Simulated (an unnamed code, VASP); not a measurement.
# Cross-check of CuH8C6N2Cl2 (C2/m) between VASP and the unnamed code, part 2 of 2

Wanted: the spread between two codes on one cell, functional and k mesh. Of the first pair: The structure shown is the start of the unnamed-code relaxation below; VASP solves that cell, so the two are compared at the walk's first step.

VASP 6.6.1 and the unnamed code.

So far: Set-up; the unnamed code: relaxation, LDA.

## 3. VASP: single point, LDA, start cell, pair 1

Level of this step: LDA, no spin polarisation; plane waves and PAW (Cu, H, C, N, Cl) (VASP).

The same cell, functional (in two slightly different forms), mesh and smearing now go to VASP, with its own data sets.

Lines of VASP's logs that name or quote its potential files are left out.

INCAR reads:

```
SYSTEM = CuH8C6N2Cl2
PREC = Accurate
ENCUT = 520
EDIFF = 1E-06
NELM = 120
ISMEAR = 0
SIGMA = 0.05
LREAL = Auto
ALGO = Normal
GGA = PW92
NBANDS = 374
LASPH = .TRUE.
LORBIT = 11
LWAVE = .FALSE.
LCHARG = .FALSE.
ISIF = 2
GGA_COMPAT = .FALSE.
```

POSCAR reads:

```
CuH8C6N2Cl2
1.0
   12.3319600000     -0.0329200000     -0.1462300000
   -0.0358000000     13.4285400000     -0.0279200000
   -2.6424100000     -0.0118400000      9.0278400000
Cu H C N Cl
8 64 48 16 16
Direct
    0.9519997558      0.2509372460      0.6571801330
    0.0442906981      0.2520988325      0.3430073227
    0.4559140793      0.9976796770      0.6564830051
    0.5482539042      0.9987462530      0.3425244758
    0.9558780306      0.7508722267      0.6545798770
    0.0461103566      0.7525004180      0.3432440683
    0.4539755177      0.4972708985      0.6568646147
    0.5442488915      0.4988336812      0.3455547453
    0.8250199125      0.4086402385      0.4630179420
    0.1746422549      0.4106071778      0.5325750223
    0.3295751034      0.1538534595      0.4626454784
    0.6753619266      0.1571765933      0.5337208618
    0.1707031868      0.0959134512      0.5369988647
    0.8248388472      0.0925024908      0.4661911215
    0.6742742690      0.3409786893      0.5362212059
    0.3281494529      0.3382710816      0.4631816496
    0.5499026094      0.0710702092      0.9262123098
    0.4032364760      0.0608574659      0.1142205013
    0.0503878750      0.3243405398      0.9257722564
    0.9049663854      0.3149313823      0.1078692266
    0.4364719362      0.4291730428      0.0843510521
    0.5491880991      0.4251725152      0.9262546293
    0.9492801917      0.1800383371      0.0761577424
    0.0978158198      0.1889034767      0.8849489792
    0.6270225648      0.1790411840      0.0101451000
    0.3995005467      0.1616382551      0.9893764073
    0.1196220611      0.4360899029      0.0095225396
    0.8940812354      0.4203692338      0.9891821530
    0.3797702569      0.3161578590      0.9912516097
    0.6284288653      0.3186418445      0.0090267033
[... 116 atom lines left out ...]
    0.3646682234      0.4964097597      0.3761348445
    0.6337799427      0.4984966639      0.6265502787
    0.8215994578      0.7478923543      0.7732551356
    0.1811273282      0.7536732795      0.2254280988
    0.3186082926      0.4962232326      0.7740660715
    0.6785537192      0.5019402538      0.2269246112
```

KPOINTS reads:

```
Automatic mesh
0
Gamma
1 1 2
0 0 0
```

PAW data sets: Cu, H, C, N and Cl (LDA family, release 64).

Run with:

```bash
$ export OMP_NUM_THREADS=3
$ mpirun -np 1 vasp_std
```

Numbers of over 12 decimals in the logs are rounded to 6 here.

The program printed:

```text
[banner, memory and clock lines left out]
running    1 mpi-ranks, on    1 nodes
[...]
Offloading initialized ...    1 GPUs detected
[...]
|                                                                             |
|               ----> ADVICE to this user running VASP <----                  |
|                                                                             |
|     You enforced a specific xc type in the INCAR file but a different       |
|     [... a line on the potential file left out ...]
|     I HOPE YOU KNOW WHAT YOU ARE DOING!                                     |
|                                                                             |

 LDA part: xc-table for (Slater(with rela. corr.)+PW92), standard interpolation
 POSCAR, INCAR and KPOINTS ok, starting setup
[...]
entering main loop
       N       E                     dE             d eps       ncg     rms          rms(c)
DAV:   1     0.560565399388E+04    0.56057E+04   -0.21463E+05  1496   0.141E+03
DAV:   2     0.660920568092E+02   -0.55396E+04   -0.49465E+04  1672   0.383E+02
DAV:   3    -0.945640606362E+03   -0.10117E+04   -0.94720E+03  1720   0.175E+02
DAV:   4    -0.106695746866E+04   -0.12132E+03   -0.11621E+03  2488   0.644E+01
[...]
DAV:  45    -0.948598730621E+03    0.20465E-05   -0.25175E-05   832   0.812E-03    0.235E-02
DAV:  46    -0.948598729812E+03    0.80892E-06   -0.13172E-05   832   0.577E-03    0.333E-02
DAV:  47    -0.948598729001E+03    0.81082E-06   -0.77740E-06   832   0.469E-03
   1 F= -.94859873E+03 E0= -.94856374E+03  d E =-.699686E-01
```

From OUTCAR (step 3):

```text
  FREE ENERGIE OF THE ION-ELECTRON SYSTEM (eV)
  ---------------------------------------------------
  free  energy   TOTEN  =      -948.5987290013 eV

  energy  without entropy=     -948.5287604508  energy(sigma->0) =     -948.56374473
```

This run has no spin polarisation, so a moment on Cu, if there is one, isn't seen. The k-mesh is coarse for a metal.

## 4. Side by side

Known differences besides the potentials themselves: the two LDA forms differ slightly; the data sets hold 600 valence electrons in the unnamed code (on its default PAW (the set named soft_2) files) and 536 in VASP; the cutoff is 420 eV in the unnamed code and 520 eV in VASP (PREC = Accurate, projectors in real space); VASP's log shows a relativistic correction to its local exchange, the unnamed code's none. Total energies have different zeros and are not compared.

Forces on 10 of the 152 atoms, those with the largest forces and the largest differences (eV/Å; atoms numbered as in POSCAR):

```tsv
atom	unnamed code x, y, z	VASP x, y, z
H34	0.303, -0.049, 0.004	0.275, -0.043, 0.004
H36	0.307, -0.040, -0.003	0.277, -0.036, -0.002
H37	0.299, -0.037, -0.042	0.269, -0.032, -0.036
H65	-0.309, -0.036, 0.006	-0.278, -0.032, 0.004
H67	-0.300, 0.035, 0.039	-0.272, 0.031, 0.034
H70	-0.307, 0.036, 0.006	-0.277, 0.031, 0.005
H71	0.312, 0.036, -0.006	0.281, 0.033, -0.004
C82	-0.042, -0.054, -0.065	-0.002, -0.056, 0.007
C107	0.042, -0.047, 0.065	-0.007, -0.055, -0.004
C109	-0.044, 0.054, -0.066	0.003, 0.062, 0.001
```

The forces differ by 22 meV/Å r.m.s., which is 32.2 % of the r.m.s. force of 0.069 eV/Å (both taken over all components). VASP's last cycles still show a density residual of 3e-03, so its state may not be settled.

## 5. The unnamed code: relaxation, LDA

This run makes the geometry at which the two programs are then compared.

The structure compared here is the end of the unnamed-code relaxation.

This is the run of step 2 again, met here at its other cell.

## 6. VASP: single point, LDA, relaxed atoms in a fixed cell, pair 2

The same cell, functional (in two slightly different forms), mesh and smearing now go to VASP, with its own data sets.

Changes to INCAR since step 3:

```diff
@@ -2,3 +2,3 @@
 PREC = Accurate
-ENCUT = 520
+ENCUT = 600
 EDIFF = 1E-06
```

POSCAR reads:

```
CuH8C6N2Cl2
1.0
   12.3319600000     -0.0329200000     -0.1462300000
   -0.0358000000     13.4285400000     -0.0279200000
   -2.6424100000     -0.0118400000      9.0278400000
Cu H C N Cl
8 64 48 16 16
Direct
    0.9522600000      0.2509000000      0.6571000000
    0.0442300000      0.2520300000      0.3432900000
    0.4559600000      0.9977500000      0.6562800000
    0.5479900000      0.9987900000      0.3426500000
    0.9560900000      0.7508100000      0.6543200000
    0.0460900000      0.7524400000      0.3432100000
    0.4540300000      0.4973400000      0.6568700000
    0.5440400000      0.4988800000      0.3457200000
    0.8255500000      0.4086400000      0.4637900000
    0.1744500000      0.4106100000      0.5314800000
    0.3301100000      0.1539400000      0.4630600000
    0.6750800000      0.1572100000      0.5326200000
    0.1701800000      0.0958400000      0.5366400000
    0.8251600000      0.0924800000      0.4672300000
    0.6739100000      0.3409900000      0.5353300000
    0.3287100000      0.3383500000      0.4636100000
    0.5500600000      0.0710900000      0.9260100000
    0.4025600000      0.0609700000      0.1148600000
    0.0508000000      0.3242900000      0.9256400000
    0.9041000000      0.3148100000      0.1088800000
    0.4353000000      0.4294200000      0.0849800000
    0.5491700000      0.4250900000      0.9265600000
    0.9491900000      0.1799700000      0.0763200000
    0.0983200000      0.1887400000      0.8844700000
    0.6265800000      0.1791200000      0.0099400000
    0.3987200000      0.1616700000      0.9898100000
    0.1194400000      0.4361700000      0.0093100000
    0.8933200000      0.4200400000      0.9897600000
    0.3796500000      0.3162600000      0.9916700000
    0.6280900000      0.3185900000      0.0088400000
[... 116 atom lines left out ...]
    0.3659700000      0.4964500000      0.3771200000
    0.6323000000      0.4983300000      0.6257700000
    0.8230900000      0.7477600000      0.7730800000
    0.1798500000      0.7534600000      0.2254200000
    0.3200600000      0.4964500000      0.7742500000
    0.6770100000      0.5020600000      0.2269100000
```

KPOINTS is that of step 3.

The program printed:

```text
[banner, memory and clock lines left out]
running    1 mpi-ranks, on    1 nodes
[...]
Offloading initialized ...    1 GPUs detected
[...]
[... a notice as in an earlier step ...]

 LDA part: xc-table for (Slater(with rela. corr.)+PW92), standard interpolation
 POSCAR, INCAR and KPOINTS ok, starting setup
[...]
entering main loop
       N       E                     dE             d eps       ncg     rms          rms(c)
DAV:   1     0.602693017625E+04    0.60269E+04   -0.23290E+05  1496   0.157E+03
DAV:   2     0.177206935602E+03   -0.58497E+04   -0.52249E+04  1656   0.412E+02
DAV:   3    -0.930746346816E+03   -0.11080E+04   -0.10313E+04  1704   0.186E+02
DAV:   4    -0.106769268012E+04   -0.13695E+03   -0.13129E+03  2480   0.693E+01
[...]
DAV:  45    -0.948849505953E+03    0.31420E-05   -0.15513E-05   904   0.762E-03    0.232E-02
DAV:  46    -0.948849503884E+03    0.20682E-05   -0.58247E-06   888   0.682E-03    0.193E-02
DAV:  47    -0.948849503373E+03    0.51131E-06   -0.33590E-06   920   0.398E-03
   1 F= -.94884950E+03 E0= -.94881515E+03  d E =-.687106E-01
```

Hardware: 1 × NVIDIA H100 80GB HBM3 (shared with other runs) with 1 MPI rank × 3 threads of AMD EPYC 7R13 (Zen 3), shared host.

From OUTCAR (step 6):

```text
  FREE ENERGIE OF THE ION-ELECTRON SYSTEM (eV)
  ---------------------------------------------------
  free  energy   TOTEN  =      -948.8495033732 eV

  energy  without entropy=     -948.7807927528  energy(sigma->0) =     -948.81514806
```

The gap is under twice the smearing width, so the edge states are partly filled and the run can't tell a small gap from a semimetal.

## 7. Differences

What differs besides the data sets and the points named for the pairs above, as far as they apply: the data sets hold 600 valence electrons in the unnamed code (on its default PAW (the set named soft_2) files) and 536 in VASP; the cutoff is 420 eV in the unnamed code and 600 eV in VASP (PREC = Accurate, projectors in real space). Total energies have different zeros and are not compared.

Compared:

```tsv
quantity	unnamed code	VASP	difference
pressure (GPa)	-0.19	-0.12	-0.07
```

Forces on 7 of the 152 atoms, those with the largest forces and the largest differences (eV/Å; atoms numbered as in POSCAR):

```tsv
atom	unnamed code x, y, z	VASP x, y, z
C86	-0.003, -0.005, 0.000	-0.049, -0.001, -0.073
C87	0.005, -0.005, 0.001	0.049, 0.003, 0.076
C88	-0.003, -0.004, 0.000	-0.045, -0.001, -0.074
C105	-0.005, 0.004, -0.002	-0.050, 0.000, -0.076
C110	-0.005, -0.002, -0.002	-0.049, 0.000, -0.077
C111	0.003, -0.002, 0.005	0.046, -0.001, 0.079
C112	-0.004, -0.003, -0.001	-0.046, 0.004, -0.071
```

The forces differ by 23 meV/Å r.m.s., where the r.m.s. force is 0.005 eV/Å in the unnamed code and 0.022 eV/Å in VASP: the atoms lie near their places of rest in the unnamed code, so a percentage would say little (all taken over all components). Our record labels this cell a metal in the unnamed code alone; each run is judged by its own test, so with a small gap or wide smearing the label says little about the levels.

## 8. What came out

```json
{
 "r.m.s. force difference (single point, LDA, start cell, pair 1)": "22 meV/Å",
 "r.m.s. force difference (single point, LDA, relaxed atoms in a fixed cell, pair 2)": "23 meV/Å"
}
```

What this shows: The r.m.s. force difference is 23 meV/Å (single point, LDA, relaxed atoms in a fixed cell, pair 2), beyond the 12 meV/Å picked in this series as the mark of a large difference. The data sets hold unlike numbers of valence electrons (600 in the unnamed code and 536 in VASP), so part of the differences may come from the potentials. What causes the difference of the single point, LDA, start cell, pair 1 pair stays open here. What causes the difference of the single point, LDA, relaxed atoms in a fixed cell, pair 2 pair stays open here. Such differences can come from data sets, numerical settings and the points named under the comparisons, not from the functional's error against experiment.

[Lines on the potential files, build, host, timing and source positions are cut from VASP's logs without a mark.]

[Logs are printed without paths, hosts, clocks, repeated set-up lines and the standing remarks that a program may print on its own settings, such as how far it seeks lower states.]

[Hosts, paths, dates, database ids (printed as entryN), source tags and the programs' standing remarks are cut or masked in the printed files.]

[VASP runs that did not converge can be left out without a line of their own.]
